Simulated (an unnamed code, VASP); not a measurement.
**Cross-check of HfO2 between VASP and the unnamed code**

One calculation is typed for both programs; each brings its own data sets. How far apart do they land? The structure shown is the end of the unnamed-code relaxation below.

Main program and level: unnamed code; plane waves, with VASP 6.6.1 beside it; PBEsol.

### Step 1. The starting structure

The structure is orthorhombic, space group Immm (No. 71). The conventional cell has a = 3.424 Å, b = 3.661 Å, c = 5.062 Å, α = 90.00°, β = 90.00°, γ = 90.00°. O has 4 Hf at 2.15 to 2.21 Å nearest. Hf has 8 O at 2.15 to 2.21 Å nearest. Farther neighbours and most contacts between anions are not listed.

### Step 2. The unnamed code: relaxation, PBEsol

The unnamed code runs on its PAW soft_1 files.

This run makes the geometry at which the two programs are then compared.

File input.yaml:

```yaml
crystal:
  lattice:
    - [-0.0753589257, 2.4967232001, 2.5284976517]
    - [2.4967232001, -0.0753589257, 2.5284976517]
    - [2.4213642744, 2.4213642744, 0.0]
  atoms:
    - { symbol: O, position: [0.2541028976, 0.2541028976, 0.2458971024] }
    - { symbol: O, position: [0.7458971024, 0.7458971024, 0.7541028976] }
    - { symbol: Hf, position: [0.0, 0.0, 0.0] }
  conventional_axes: [[0, 0, 1], [1, -1, 0], [1, 1, -1]]
kpoints:
  mp_grid: { grid: [8, 8, 8] }
hamiltonian:
  xc: pbesol
  pseudopotentials: { kind: paw, paw: { folder: soft_1 }, xc_functional: pbe }
scf:
  occupations: { method: fixed }
output:
  forces: true
  stress: true
  eigenvalues: true
relax:
  adjacent_minimum: "off"
  f_tol: 0.001
  max_steps: 60
  cell: { stress_tol: 0.01, fix: [a, angles] }
```

Command:

```sh
> dft run input.yaml --threads 4 --pin off --max-ram 10240MiB --backend cpu --events-out ev --progress --plain --runs-dir out
```

Numbers of over 12 decimals in the logs are rounded to 6 here.

The log of the run:

```text
Engine: dft, aarch64-unknown-linux-gnu
Pseudopotentials: kind: paw
Pseudopotential: O, paw, valence charge 6, recommended cutoff 420 eV (normal), soft_1/O.paw
Pseudopotential: Hf, paw, valence charge 26, recommended cutoff 420 eV (normal), soft_1/Hf.paw
Functional definition: PBEsol
  exchange = pbesol_x
  correlation = pbesol_c
Crystal: 3 atoms, lattice volume = 31.495 Å³
Basis set: ecut = 420 eV, 599 PW (Γ), exchange–correlation on 48×48×48 points (8 copies of the dense FFT grid, shifted against one another)
Bands: 23, of which v1, the nominal top of the filled ones, is band 19 counted from 1 (18 counted from 0)
Symmetry: 8 space group operations
Space group: Immm (ITA 71), of the structure as read, at distance tolerance 3.2e-5 Å
k-points: 95 of 512
Non-local potential: O, projectors of the file, l = 0: 2, l = 1: 2, l = 2: 1
Non-local potential: Hf, projectors of the file, l = 0: 3, l = 1: 2, l = 2: 2, l = 3: 3
PAW form: soft (Blöchl's): semilocal exchange-correlation on the pseudo side does not see the compensation charge
PAW frozen core: O, regenerated for the run's functional, and the local potential with it (the file was generated under x = pbe(κ = 0.804, μ = 0.219515), c = pbe(β = 0.066725))
PAW frozen core: Hf, regenerated for the run's functional, and the local potential with it (the file was generated under x = pbe(κ = 0.804, μ = 0.219515), c = pbe(β = 0.066725))
PAW one-centre angular grid: O, 110 points (default); XC on 64 Gauss nodes
PAW one-centre angular grid: Hf, 590 points (default); XC on 64 Gauss nodes
Initial density: superposition of atomic densities (chi_scale 0.1, normalization cell, long waves kept (reshape's long-wave potential 0.00 eV rms))
Initial wavefunctions: pseudopotential atomic-orbital guess
Functional: x = pbesol(κ = 0.804, μ = 0.123457), c = pbesol(β = 0.046)
SCF iter   1: F=—  HF=-16726.407414 eV  |F-HF|=—  |Δ(HF+E_count)|=         —  Δρ=9.08e-2  dr2=1.93e0  ethr=3.10e-3  ⟨swp⟩=4.0  Hψ=7232  notcnv=0  defer=177
preconditioner: auto → none  [insulator: Δε(μ)=2.972 eV  Ē_g=19.361 eV  n_scr=14 (ndim 8)  ℏωp=39.7 eV  f_vac=0.000  ε∞_Penn≈5.2]
SCF iter   2: F=—  HF=-16725.892520 eV  |F-HF|=—  |Δ(HF+E_count)|=   5.15e-1  Δρ=3.71e-2  dr2=3.70e-1  ethr=3.10e-3  ⟨swp⟩=2.1  Hψ=5123  notcnv=0  defer=166
SCF iter   3: F=—  HF=-16725.823253 eV  |F-HF|=—  |Δ(HF+E_count)|=   6.93e-2  Δρ=2.63e-2  dr2=1.15e-1  ethr=9.73e-4  ⟨swp⟩=2.0  Hψ=3799  notcnv=0  defer=190
SCF iter   4: F=—  HF=-16725.805713 eV  |F-HF|=—  |Δ(HF+E_count)|=   1.75e-2  Δρ=5.71e-3  dr2=5.04e-3  ethr=3.03e-4  ⟨swp⟩=2.8  Hψ=4371  notcnv=0  defer=190
SCF iter   5: F=—  HF=-16725.808591 eV  |F-HF|=—  |Δ(HF+E_count)|=   2.88e-3  Δρ=2.63e-3  dr2=7.31e-4  ethr=1.33e-5  ⟨swp⟩=2.0  Hψ=4389  notcnv=0  defer=190
SCF iter   6: F=—  HF=-16725.808928 eV  |F-HF|=—  |Δ(HF+E_count)|=   3.37e-4  Δρ=2.18e-4  dr2=4.99e-6  ethr=1.92e-6  ⟨swp⟩=2.0  Hψ=3611  notcnv=0  defer=190
SCF iter   7: F=—  HF=-16725.808902 eV  |F-HF|=—  |Δ(HF+E_count)|=   2.55e-5  Δρ=2.16e-5  dr2=8.85e-8  ethr=2.63e-10  ⟨swp⟩=7.1  Hψ=14230  notcnv=0
SCF iter   8: F=-16725.808902 eV  HF=-16725.808902 eV  |F-HF|=1.15e-9  |Δ(HF+E_count)|=   1.52e-8  Δρ=4.29e-6  dr2=2.96e-9  ethr=2.33e-10  ⟨swp⟩=5.1  Hψ=9248  notcnv=0
SCF 1 converged in 8 iterations: F = -16725.808902 eV  dr2 = 2.96e-9
  greatest PAW one-centre occupation: 0.999 electrons in one spin orbital (limit 2), on the Hf atom at site 2 (counted from 0), in its partial waves of l = 3
relax step   1: F+E_penalty+E_count = -16725.80890244 eV  Δ(F+E_penalty+E_count) = +0.000e0 eV  max|allowed force component| = 1.101e-1 eV/Å  Δτ_max = 0.0000 Å  P = +5.485 GPa  Ω = 31.495 Å³  fix = [a, alpha, beta, gamma]  reactions: a +12.498 GPa  (8 SCF iters, dr2 threshold 1.00e-7 eV, accepted)
[...]
relax step   4: F+E_penalty+E_count = -16725.81049346 eV  Δ(F+E_penalty+E_count) = -9.494e-5 eV  max|allowed force component| = 2.649e-4 eV/Å  Δτ_max = 0.0001 Å  P = +3.304 GPa  Ω = 31.726 Å³  energy of the carried Pulay correction = -9.251e-4 eV  fix = [a, alpha, beta, gamma]  reactions: a +9.907 GPa  (3 SCF iters, dr2 threshold 3.00e-7 eV, accepted)
[...]
relax step   5: F+E_penalty+E_count = -16725.81137460 eV  Δ(F+E_penalty+E_count) = -8.811e-4 eV  max|allowed force component| = 5.803e-4 eV/Å  Δτ_max = 0.0000 Å  P = +3.363 GPa  Ω = 31.726 Å³  fix = [a, alpha, beta, gamma]  reactions: a +9.947 GPa  stress off target by 9.28e-2 GPa on what of the cell is left free  SCF on the basis re-selected at this cell (its energy is not comparable with the rows above)  (7 SCF iters)
[...]
relax step   6: F+E_penalty+E_count = -16725.81134131 eV  Δ(F+E_penalty+E_count) = +3.328e-5 eV  max|allowed force component| = 3.205e-4 eV/Å  Δτ_max = 0.0001 Å  P = +3.288 GPa  Ω = 31.735 Å³  energy of the carried Pulay correction = -3.548e-5 eV  fix = [a, alpha, beta, gamma]  reactions: a +9.875 GPa  (4 SCF iters, dr2 threshold 2.15e-8 eV, accepted)
[...]
relax step   7: F+E_penalty+E_count = -16725.81139070 eV  Δ(F+E_penalty+E_count) = -4.938e-5 eV  max|allowed force component| = 3.435e-4 eV/Å  Δτ_max = 0.0000 Å  P = +3.289 GPa  Ω = 31.735 Å³  fix = [a, alpha, beta, gamma]  reactions: a +9.875 GPa  stress off target by 5.98e-3 GPa on what of the cell is left free  SCF on the basis re-selected at this cell (its energy is not comparable with the rows above)  (5 SCF iters)
basis re-selected at this cell: Δ(F+E_penalty+E_count) = -4.938e-5 eV, ΔP = +0.001 GPa vs the last step (what re-selecting the basis moved, of the pressure what is left beyond the Pulay correction that the steps carried, after the strain that the cell walked since its last selection, with what the two solves' SCF thresholds leave and, on support functions, any second-order correction that the steps lacked; it is no m [...]
SCF converged after 5 iterations
Free energy (F): -16725.811391 eV
Harris-Foulkes:  -16725.811391 eV  (|F-HF|=0.00e0)
Internal energy: -16725.811391 eV  (E = F + TS)
E sigma→0 (E₀):  -16725.811391 eV
Fermi energy:    15.205906 eV
--- Per-component energies (eV) ---
  E_band       = 22.353930
  E_kinetic    = 743.767877
  E_local      = -6904.945865  (includes V_loc(G=0)·N_el)
  E_nonlocal   = 176.666487
  E_hartree    = 3298.145983
  E_xc         = -406.351359
  E_vxc        = -436.698454  (∫ρ·V_xc dr)
  E_paw        = -7893.087504  (= ΣΔE_a)
  E_vpaw       = -152.729848  (= ΣTr[D̂ρ^β])
  E_aug_tail   = 0.001715  (compensation charges beyond the density's cutoff)
  E_ewald      = -5741.330358
  E_core_change = 1.321632  (= ΣΔE_core)
  E_smearing   = -0.000000  (= −TS)
  E_closure    = -0.000000  (closes the sum)
  Σ components = -16725.811391   (vs F -16725.811391, Δ=0.00e0)
--- Forces (eV/Å), atoms counted from 1 ---
  atom   1  O     -0.00000000     0.00000000     0.00034348
  atom   2  O      0.00000000    -0.00000000    -0.00034348
  atom   3  Hf    -0.00000000     0.00000000     0.00000000
  max |Σ_I F_I| component: 4.73e-30 eV/Å
--- Stress (GPa, compression-positive) ---
        4.934433       4.940412       0.000000
        4.940412       4.934433       0.000000
        0.000000       0.000000      -0.002985
  P = ⅓ Tr σ = 3.2886 GPa (32.886 kbar)
--- Band table (eV; the first three rows and the last of 95) ---
  k-point 0: bands = [... 15 lower, 9.7185, 14.4593, 14.5133, 14.6610, 18.9161, 19.1071, 20.9880, 25.7166]
  k-point 1: bands = [... 15 lower, 10.1481, 14.0072, 14.1678, 14.3091, 19.2992, 19.3886, 21.6155, 25.3423]
  k-point 2: bands = [... 15 lower, 11.1843, 13.0583, 13.6680, 13.6702, 19.7496, 19.9246, 22.2380, 24.8859]
  k-point 94: bands = [... 15 lower, 11.8620, 13.2668, 13.8864, 15.1140, 18.8898, 20.7606, 21.8565, 23.0405]
--- Relaxed structure (5 steps of the walk, 5 accepted, 2 SCFs on fresh bases) ---
  F+E_penalty+E_count = -16725.81139070 eV   max|allowed force component| = 3.435e-4 eV/Å   (the final SCF, on the basis selected at the relaxed cell)
  cell:  # Å, volume = 31.7349 Å³
    - [-0.083813, 2.505177, 2.531145]
    - [2.505177, -0.083813, 2.531145]
    - [2.4213642744, 2.4213642744, 0.0]
  atoms:
    - { symbol: O, position: [0.255530, 0.255530, 0.244470] }
    - { symbol: O, position: [0.744470, 0.744470, 0.755530] }
    - { symbol: Hf, position: [0, 0, 0] }
```

The job ended after 5.8 s (4 threads of Arm Neoverse V2, shared host; peak memory 0.38 GiB).

Reading the cycles: dr2 is the Hartree energy of the density residual (eV), the measure of convergence; HF is the Harris–Foulkes estimate of the energy, which meets the free energy F at convergence.

### Step 3. VASP: single point, PBEsol, pair 1

The same cell, functional and mesh now go to VASP, with its own data sets.

Lines of VASP's logs that name or quote its potential files are left out.

File INCAR:

```
SYSTEM = HfO2
PREC = Accurate
ENCUT = 600
EDIFF = 1E-06
NELM = 120
ISMEAR = 0
SIGMA = 0.01
LREAL = .FALSE.
ALGO = Normal
GGA = PS
NBANDS = 17
LASPH = .TRUE.
LORBIT = 11
LWAVE = .FALSE.
LCHARG = .FALSE.
ISIF = 2
GGA_COMPAT = .FALSE.
EFERMI = MIDGAP
KPAR = 2
```

File POSCAR:

```
HfO2
1.0
   -0.0838130959      2.5051773703      2.5311446937
    2.5051773703     -0.0838130959      2.5311446937
    2.4213642744      2.4213642744      0.0000000000
O Hf
2 1
Direct
    0.2555296628      0.2555296628      0.2444703372
    0.7444703372      0.7444703372      0.7555296628
    0.0000000000      0.0000000000      0.0000000000
```

File KPOINTS:

```
Automatic mesh
0
Gamma
8 8 8
0 0 0
```

Potentials, in the order of the species: O and Hf_pv (PBE family, release 64).

Command:

```sh
> mpirun -np 2 vasp_std
```

The log of the run:

```text
[banner, memory and clock lines left out]
running    2 mpi-ranks, on    1 nodes
 distrk:  each k-point on    1 cores,    2 groups
 distr:  one band on    1 cores,    1 groups

 POSCAR found type information on POSCAR O Hf
 POSCAR found :  2 types and       3 ions
|                                                                             |
|               ----> ADVICE to this user running VASP <----                  |
|                                                                             |
|     You enforced a specific xc type in the INCAR file but a different       |
|     [... a line on the potential file left out ...]
|     I HOPE YOU KNOW WHAT YOU ARE DOING!                                     |
|                                                                             |

 LDA part: xc-table for (Slater+PW92), standard interpolation
 POSCAR, INCAR and KPOINTS ok, starting setup
 FFT: planning ... GRIDC
 FFT: planning ... GRID_SOFT
 FFT: planning ... GRID
 WAVECAR not read
 entering main loop
       N       E                     dE             d eps       ncg     rms          rms(c)
DAV:   1     0.991103739539E+02    0.99110E+02   -0.13958E+04  3238   0.144E+03
DAV:   2    -0.327413737084E+02   -0.13185E+03   -0.12867E+03  4182   0.313E+02
DAV:   3    -0.367824820833E+02   -0.40411E+01   -0.40305E+01  3766   0.495E+01
DAV:   4    -0.368058772077E+02   -0.23395E-01   -0.23388E-01  4251   0.410E+00
DAV:   5    -0.368060268851E+02   -0.14968E-03   -0.14967E-03  3899   0.301E-01    0.522E+01
DAV:   6    -0.317706126280E+02    0.50354E+01   -0.20352E+01  3345   0.324E+01    0.442E+01
DAV:   7    -0.316507609822E+02    0.11985E+00   -0.68022E-01  3674   0.708E+00    0.291E+01
DAV:   8    -0.316204853757E+02    0.30276E-01   -0.21002E-01  3309   0.443E+00    0.751E+00
DAV:   9    -0.316055808330E+02    0.14905E-01   -0.46084E-02  3356   0.188E+00    0.246E+00
DAV:  10    -0.316054312327E+02    0.14960E-03   -0.30014E-03  3982   0.430E-01    0.106E-01
DAV:  11    -0.316054247773E+02    0.64555E-05   -0.15122E-04  3754   0.105E-01    0.142E-01
DAV:  12    -0.316054286342E+02   -0.38569E-05   -0.22045E-05  3606   0.347E-02    0.306E-02
DAV:  13    -0.316054290658E+02   -0.43158E-06   -0.65508E-07  2810   0.714E-03
   1 F= -.31605429E+02 E0= -.31605429E+02  d E =0.000000E+00
```

From OUTCAR (step 3):

```text
ion  position               nearest neighbor table
   1  0.256  0.256  0.244-   3 2.15   3 2.15   3 2.21   3 2.21
   2  0.744  0.744  0.756-   3 2.15   3 2.15   3 2.21   3 2.21
   3  0.000  0.000  0.000-   2 2.15   1 2.15   2 2.15   1 2.15   2 2.21   2 2.21   1 2.21   1 2.21

  LATTYP: Found a body centered orthorhombic cell.
 ALAT       =     3.4243261963
 B/A-ratio  =     1.0692279941
 C/A-ratio  =     1.4783315307

 Subroutine GETGRP returns: Found  8 space group operations
 (whereof  8 operations were pure point group operations)

The static configuration has the point symmetry D_2h.

 Found     95 irreducible k-points:

   k-points           NKPTS =     95   k-points in BZ     NKDIM =     95   number of bands    NBANDS=     17

   dimension x,y,z NGX =    28 NGY =   28 NGZ =   28
   dimension x,y,z NGXF=    56 NGYF=   56 NGZF=   56

   ENCUT  =  600.0 eV  44.10 Ry    6.64 a.u.   7.11  7.11  6.84*2*pi/ulx,y,z

   NELECT =      22.0000    total number of electrons

 k-points in reciprocal lattice and weights: Automatic mesh
   0.00000000  0.00000000  0.00000000       0.002
   0.12500000  0.00000000  0.00000000       0.008
   0.25000000  0.00000000  0.00000000       0.008
   0.37500000  0.00000000  0.00000000       0.008
   0.50000000  0.00000000  0.00000000       0.004
   0.12500000  0.12500000  0.00000000       0.004
   0.25000000  0.12500000  0.00000000       0.008
   0.37500000  0.12500000  0.00000000       0.008
   0.50000000  0.12500000  0.00000000       0.008
[...]
0.25000000  0.25000000  0.50000000       0.004
  -0.25000000  0.25000000  0.50000000       0.004

 average (electrostatic) potential at core
       1 -69.3962       2 -69.3962       3 -36.7463

 E-fermi :   6.2318

 k-point     1 :       0.0000    0.0000    0.0000
  band No.  band energies     occupation
    ...
      7      -1.2114      2.00000
      8      -1.0517      2.00000
      9       3.6369      2.00000
     10       3.6889      2.00000
     11       3.8479      2.00000
     12       8.0987      0.00000
     13       8.2878      0.00000
     14      10.2227      0.00000
     15      14.9000      0.00000
     16      14.9852      0.00000
    ...

 k-point     2 :       0.1250    0.0000    0.0000
  band No.  band energies     occupation
    ...
      7      -0.9087      2.00000
      8      -0.8621      2.00000
      9       3.2465      2.00000
     10       3.4322      2.00000
     11       3.4812      2.00000
     12       8.3783      0.00000
     13       8.5883      0.00000
     14      10.8225      0.00000
     15      14.0737      0.00000
     16      14.6247      0.00000
    ...

 k-point     3 :       0.2500    0.0000    0.0000
  band No.  band energies     occupation
    ...
      7      -0.5589      2.00000
      8       0.1356      2.00000
      9       2.3688      2.00000
     10       2.8678      2.00000
     11       2.9686      2.00000
     12       8.7758      0.00000
     13       9.0603      0.00000
     14      11.4461      0.00000
     15      13.4068      0.00000
     16      14.0795      0.00000
    ...

  Total        0.1696278      0.1696278     -0.8363030      0.9616540      0.0000000      0.0000000
  in kB        8.5638706      8.5638706    -42.2217935     48.5502947      0.0000000      0.0000000
  external PRESSURE =      -8.3646841 kB  Pullay stress =       0.0000000 kB

  energy-cutoff  :      600.00
  volume of cell :       31.73
      direct lattice vectors                 reciprocal lattice vectors
    -0.083813096  2.505177370  2.531144694    -0.193125470  0.193125470  0.197539082
     2.505177370 -0.083813096  2.531144694     0.193125470 -0.193125470  0.197539082
     2.421364274  2.421364274  0.000000000     0.206495159  0.206495159 -0.197539082

 POSITION                                       TOTAL-FORCE (eV/Angst)
 -----------------------------------------------------------------------------------
      1.21068      1.21068      1.29357         0.000000     -0.000000     -0.034047
      3.63205      3.63205      3.76872         0.000000     -0.000000      0.034047
      0.00000      0.00000      0.00000        -0.000000      0.000000     -0.000000
 -----------------------------------------------------------------------------------
    total drift:                                0.000000      0.000000      0.000000

  FREE ENERGIE OF THE ION-ELECTRON SYSTEM (eV)
  ---------------------------------------------------
  free  energy   TOTEN  =       -31.6054290658 eV

  energy  without entropy=      -31.6054290658  energy(sigma->0) =      -31.60542907

 total charge
# of ion       s       p       d       tot
------------------------------------------
    1        1.554   3.548   0.000   5.102
    2        1.554   3.548   0.000   5.102
    3        0.303   6.618   1.427   8.348
--------------------------------------------------
tot          3.411  13.714   1.427  18.552

[... 3 further parts left out ...]
```

The run ends at a pressure of -0.84 GPa, with forces up to 0.034 eV/Å.

### Step 4. Comparison

Known differences besides the potentials themselves: fixed occupations in the unnamed code, narrow Gaussian smearing in VASP; the data sets hold 38 valence electrons in the unnamed code (on its PAW soft_1 files) and 22 in VASP; the cutoff is 420 eV in the unnamed code and 600 eV in VASP; the unnamed code makes its cores anew for this functional, VASP keeps those of its PBE data sets; the unnamed code's pressure holds a Pulay correction, VASP's none. Total energies have different zeros and are not compared.

Both answers:

```
              quantity  unnamed  VASP  difference
        pressure (GPa)    3.29  -0.84       +4.13
gap on the k mesh (eV)   3.684  3.709      -0.025
```

The largest component of a force difference here is 34 meV/Å. A gap on the mesh is an upper bound, since the band edges may lie between its points; neither run holds spin-orbit coupling, which can move the band edges of a compound of Hf.

### Step 5. The unnamed code: relaxation, PBEsol

This run makes the geometry at which the two programs are then compared. The cell compared in this pair holds 32.00 Å³, against 31.73 Å³ for the pair before.

The structure compared here is the end of the unnamed-code relaxation.

input.yaml, the sections that differ from step 2:

```yaml
crystal:
  lattice:
    - [-0.0126112723, 2.5096431802, 2.5222544525]
    - [2.5096431802, -0.0126112723, 2.5222544525]
    - [2.4970319079, 2.4970319079, 0.0]
  atoms:
    - { symbol: O, position: [0.25, 0.25, 0.25] }
    - { symbol: O, position: [0.75, 0.75, 0.75] }
    - { symbol: Hf, position: [0.0, 0.0, 0.0] }
  conventional_axes: [[0, 0, 1], [1, -1, 0], [1, 1, -1]]
# kpoints, hamiltonian, scf, output, relax: as in step 2
```

Command:

```sh
> dft run input.yaml --threads 4 --pin off --max-ram 10240MiB --backend cpu --events-out ev --progress --plain --runs-dir out
```

The log of the run:

```text
[...]
Crystal: 3 atoms, lattice volume = 31.771 Å³
Basis set: ecut = 420 eV, 609 PW (Γ), exchange–correlation on 48×48×48 points (8 copies of the dense FFT grid, shifted against one another)
Bands: 23, of which v1, the nominal top of the filled ones, is band 19 counted from 1 (18 counted from 0)
Symmetry: 8 space group operations
[...]
k-points: 95 of 512
[...]
--- Relaxed structure (5 steps of the walk, 5 accepted, 2 SCFs on fresh bases) ---
[...]
cell:  # Å, volume = 32.0003 Å³
    - [-0.020793, 2.517825, 2.524076]
    - [2.517825, -0.020793, 2.524076]
    - [2.4970319079, 2.4970319079, 0.0]
  atoms:
    - { symbol: O, position: [0.251325, 0.251325, 0.248675] }
    - { symbol: O, position: [0.748675, 0.748675, 0.751325] }
    - { symbol: Hf, position: [0, 0, 0] }
[key lines of the parts left out:]
SCF converged after 6 iterations
Free energy (F): -16725.848308 eV
Fermi energy:    15.032228 eV
P = ⅓ Tr σ = 0.7796 GPa (7.796 kbar)
```

It took 5.8 s on 4 threads of Arm Neoverse V2, shared host; peak memory 0.38 GiB.

[end of part 1 of 2]

[Lines on the potential files, build, host, timing and source positions are cut from VASP's logs without a mark.]

[Logs are printed without paths, hosts, clocks, repeated set-up lines and the standing remarks that a program may print on its own settings, such as how far it seeks lower states.]

[Hosts, paths, dates, database ids (printed as entryN), source tags and the programs' standing remarks are cut or masked in the printed files.]

[VASP runs that did not converge can be left out without a line of their own.]
